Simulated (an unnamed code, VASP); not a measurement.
# Li3Sb: VASP beside the unnamed code, part 2 of 2

Aim: how closely do two programs agree when they are given the same cell, functional and k mesh? The structure shown is the end of the unnamed-code relaxation below.

VASP 6.6.1 and the unnamed code.

So far: The starting structure; the unnamed code: relaxation, HSE06.

## 3. VASP: single point, HSE06

Level of this step: HSE06; plane waves and PAW (Li_sv, Sb) (VASP).

The same cell, functional, mesh and smearing now go to VASP, with its own data sets.

Lines of VASP's logs that name or quote its potential files are left out.

The run reads the wave functions of an earlier VASP run, which isn't shown here.

INCAR

```
SYSTEM = Li3Sb
PREC = Accurate
ENCUT = 650
EDIFF = 1E-06
NELM = 100
ISMEAR = 0
SIGMA = 0.02
LREAL = .FALSE.
ALGO = Normal
LHFCALC = .TRUE.
AEXX = 0.25
GGA = PE
HFSCREEN = 0.208
LASPH = .TRUE.
NBANDS = 13
PRECFOCK = Fast
LORBIT = 11
LWAVE = .FALSE.
LCHARG = .FALSE.
KPAR = 8
ISIF = 2
```

POSCAR

```
Li3Sb
1.0
    0.0000000000      3.2585483609      3.2585483609
    3.2585483609      0.0000000000      3.2585483609
    3.2585483609      3.2585483609      0.0000000000
Li Sb
3 1
Direct
    0.5000000000      0.5000000000      0.5000000000
    0.7500000000      0.7500000000      0.7500000000
    0.2500000000      0.2500000000      0.2500000000
    0.0000000000      0.0000000000      0.0000000000
```

KPOINTS

```
Automatic mesh
0
Gamma
4 4 4
0 0 0
```

The projector-augmented-wave data sets are Li_sv and Sb (PBE family, release 64).

Started as:

```sh
> mpirun -np 8 vasp_std
```

Numbers of over 12 decimals in the logs are rounded to 6 here.

The log of the run:

```text
[banner, memory and clock lines left out]
running    8 mpi-ranks, on    1 nodes
 distrk:  each k-point on    1 cores,    8 groups
 distr:  one band on    1 cores,    1 groups

 POSCAR found type information on POSCAR LiSb
 POSCAR found :  2 types and       4 ions
|                                                                             |
|           W    W    AA    RRRRR   N    N  II  N    N   GGGG   !!!           |
|           W    W   A  A   R    R  NN   N  II  NN   N  G    G  !!!           |
|           W    W  A    A  R    R  N N  N  II  N N  N  G       !!!           |
|           W WW W  AAAAAA  RRRRR   N  N N  II  N  N N  G  GGG   !            |
|           WW  WW  A    A  R   R   N   NN  II  N   NN  G    G                |
|           W    W  A    A  R    R  N    N  II  N    N   GGGG   !!!           |
|                                                                             |
|     For optimal performance we recommend to set                             |
|       NCORE = 2 up to number-of-cores-per-socket                            |
|     NCORE specifies how many cores store one orbital (NPAR=cpu/NCORE).      |
|     This setting can greatly improve the performance of VASP for DFT.       |
|     The default, NCORE=1 might be grossly inefficient on modern             |
|     multi-core architectures or massively parallel machines. Do your        |
|     Unfortunately you need to use the default for GW and RPA                |
|     calculations (for HF NCORE is supported but not extensively tested      |
|     yet).                                                                   |
|                                                                             |

 LDA part: xc-table for (Slater+PW92), standard interpolation
 found WAVECAR, reading the header
 POSCAR, INCAR and KPOINTS ok, starting setup
 FFT: planning ... GRIDC
 FFT: planning ... GRID_SOFT
 FFT: planning ... GRID
 reading WAVECAR
 the WAVECAR file was read successfully
 initial charge from wavefunction
 entering main loop
       N       E                     dE             d eps       ncg     rms          rms(c)
DAV:   1    -0.139002036492E+02   -0.13900E+02   -0.20309E+00   208   0.887E+00    0.192E+01
DAV:   2    -0.139117674014E+02   -0.11564E-01   -0.41201E-02   281   0.173E+00    0.126E+01
DAV:   3    -0.139107094343E+02    0.10580E-02   -0.22283E-03   329   0.420E-01    0.765E+00
DAV:   4    -0.139101259214E+02    0.58351E-03   -0.12995E-04   264   0.877E-02    0.456E+00
DAV:   5    -0.139099250376E+02    0.20088E-03   -0.81572E-05   293   0.584E-02    0.271E+00
DAV:   6    -0.139098580848E+02    0.66953E-04   -0.27314E-05   304   0.383E-02    0.161E+00
DAV:   7    -0.139098396242E+02    0.18461E-04   -0.91326E-06   272   0.208E-02    0.953E-01
DAV:   8    -0.139098355734E+02    0.40508E-05   -0.33142E-06   288   0.130E-02    0.564E-01
DAV:   9    -0.139098353629E+02    0.21043E-06   -0.98853E-07   180   0.705E-03
   1 F= -.13909835E+02 E0= -.13909835E+02  d E =-.187080E-21
```

From OUTCAR (step 3):

```text
ion  position               nearest neighbor table
   1  0.500  0.500  0.500-
   2  0.750  0.750  0.750-   4 2.82   4 2.82   4 2.82   4 2.82
   3  0.250  0.250  0.250-   4 2.82   4 2.82   4 2.82   4 2.82
   4  0.000  0.000  0.000-   2 2.82   3 2.82   2 2.82   2 2.82   3 2.82   2 2.82   3 2.82   3 2.82

  LATTYP: Found a face centered cubic cell.
 ALAT       =     6.5170967218

 Subroutine GETGRP returns: Found 48 space group operations
 (whereof 48 operations were pure point group operations)

The static configuration has the point symmetry O_h .

 Found      8 irreducible k-points:

   k-points           NKPTS =      8   k-points in BZ     NKDIM =     64   number of bands    NBANDS=     13

   dimension x,y,z NGX =    40 NGY =   40 NGZ =   40
   dimension x,y,z NGXF=    80 NGYF=   80 NGZF=   80

   ENCUT  =  650.0 eV  47.77 Ry    6.91 a.u.   9.58  9.58  9.58*2*pi/ulx,y,z

   NELECT =      14.0000    total number of electrons

 k-points in reciprocal lattice and weights: Automatic mesh
   0.00000000  0.00000000  0.00000000       0.016
   0.25000000  0.00000000  0.00000000       0.125
   0.50000000  0.00000000  0.00000000       0.062
   0.25000000  0.25000000  0.00000000       0.094
   0.50000000  0.25000000  0.00000000       0.375
  -0.25000000  0.25000000  0.00000000       0.188
   0.50000000  0.50000000  0.00000000       0.047
  -0.25000000  0.50000000  0.25000000       0.094

  exchange ACFDT corr.  =         0.00000000  see jH, gK, PRB 81, 115126

 average (electrostatic) potential at core
       1 -56.4343       2 -55.4338       3 -55.4338       4 -83.5464

 E-fermi :   3.8846

 k-point     1 :       0.0000    0.0000    0.0000
  band No.  band energies     occupation
    ...
      3     -45.6267      2.00000
      4      -6.5370      2.00000
      5       3.7542      2.00000
      6       3.7542      2.00000
      7       3.7542      2.00000
      8       6.9291      0.00000
      9       7.3869      0.00000
     10       7.3869      0.00000
     11       7.3870      0.00000
     12       9.6752      0.00000
    ...

 k-point     2 :       0.2500    0.0000    0.0000
  band No.  band energies     occupation
    ...
      3     -45.6281      2.00000
      4      -6.1795      2.00000
      5       1.1260      2.00000
      6       3.3252      2.00000
      7       3.3252      2.00000
      8       6.9692      0.00000
      9       7.4079      0.00000
     10       7.4079      0.00000
     11       9.4650      0.00000
     12       9.4651      0.00000
    ...

 k-point     3 :       0.5000    0.0000    0.0000
  band No.  band energies     occupation
    ...
      3     -45.6320      2.00000
      4      -5.7072      2.00000
      5      -0.5270      2.00000
      6       3.0439      2.00000
      7       3.0439      2.00000
      8       6.5995      0.00000
      9       6.5995      0.00000
     10       6.8530      0.00000
     11      10.5896      0.00000
     12      12.8251      0.00000
    ...

  Total       -0.1956743     -0.1956743     -0.1956743      0.0000000      0.0000000      0.0000000
  in kB       -4.5304566     -4.5304566     -4.5304566      0.0000000      0.0000000      0.0000000
  external PRESSURE =      -4.5304566 kB  Pullay stress =       0.0000000 kB

  energy-cutoff  :      650.00
  volume of cell :       69.20
      direct lattice vectors                 reciprocal lattice vectors
     0.000000000  3.258548361  3.258548361    -0.153442559  0.153442559  0.153442559
     3.258548361  0.000000000  3.258548361     0.153442559 -0.153442559  0.153442559
     3.258548361  3.258548361  0.000000000     0.153442559  0.153442559 -0.153442559

 POSITION                                       TOTAL-FORCE (eV/Angst)
 -----------------------------------------------------------------------------------
      3.25855      3.25855      3.25855        -0.000000      0.000000      0.000000
      4.88782      4.88782      4.88782        -0.000000     -0.000000     -0.000000
      1.62927      1.62927      1.62927         0.000000      0.000000      0.000000
      0.00000      0.00000      0.00000        -0.000000      0.000000      0.000000
 -----------------------------------------------------------------------------------
    total drift:                               -0.000000     -0.000000     -0.000000

  FREE ENERGIE OF THE ION-ELECTRON SYSTEM (eV)
  ---------------------------------------------------
  free  energy   TOTEN  =       -13.9098353629 eV

  energy  without entropy=      -13.9098353629  energy(sigma->0) =      -13.90983536

 total charge
# of ion       s       p       d       tot
------------------------------------------
    1        2.011   0.046   0.000   2.058
    2        2.022   0.071   0.000   2.092
    3        2.022   0.071   0.000   2.092
    4        1.106   1.646   0.006   2.758
--------------------------------------------------
tot          7.161   1.834   0.006   9.000

[... 3 further parts left out ...]
```

The k-mesh is coarse for exact exchange; levels may shift by about 0.1 eV on a finer one.

## 4. Side by side

Known differences besides the potentials themselves: exact exchange at q = 0 is treated differently, which shows on coarse meshes; VASP keeps PBE cores, the unnamed code makes them for the functional; the data sets hold 24 valence electrons in the unnamed code (on its default PAW (the set named soft_2) files) and 14 in VASP; the cutoff is 420 eV in the unnamed code and 650 eV in VASP; the unnamed code's pressure holds a Pulay correction, VASP's none; VASP takes a coarser grid for exact exchange (PRECFOCK = Fast). Total energies have different zeros and are not compared.

The two programs side by side:

```csv
quantity,unnamed code,VASP,difference
pressure (GPa),0.00,-0.45,+0.45
gap on the k mesh (eV),1.207,1.255,-0.048
```

A gap on the mesh is an upper bound, since the band edges may lie between its points.

## 5. What came out

```
difference in gap on the k mesh (single point, HSE06) : -0.048 eV
```

**Reading.** The difference in gap on the k mesh is -0.048 eV (single point, HSE06), within the 0.08 eV picked in this series as the mark of a large difference. The data sets hold unlike numbers of valence electrons (24 in the unnamed code and 14 in VASP), so part of the differences may come from the potentials. 1 further pair of this series is not shown here. Such differences can come from data sets, numerical settings and the points named under the comparisons, not from the functional's error against experiment.

[Lines on the potential files, build, host, timing and source positions are cut from VASP's logs without a mark.]

[Logs are printed without paths, hosts, clocks, repeated set-up lines and the standing remarks that a program may print on its own settings, such as how far it seeks lower states.]

[Hosts, paths, dates, database ids (printed as entryN), source tags and the programs' standing remarks are cut or masked in the printed files.]

[VASP runs that did not converge can be left out without a line of their own.]
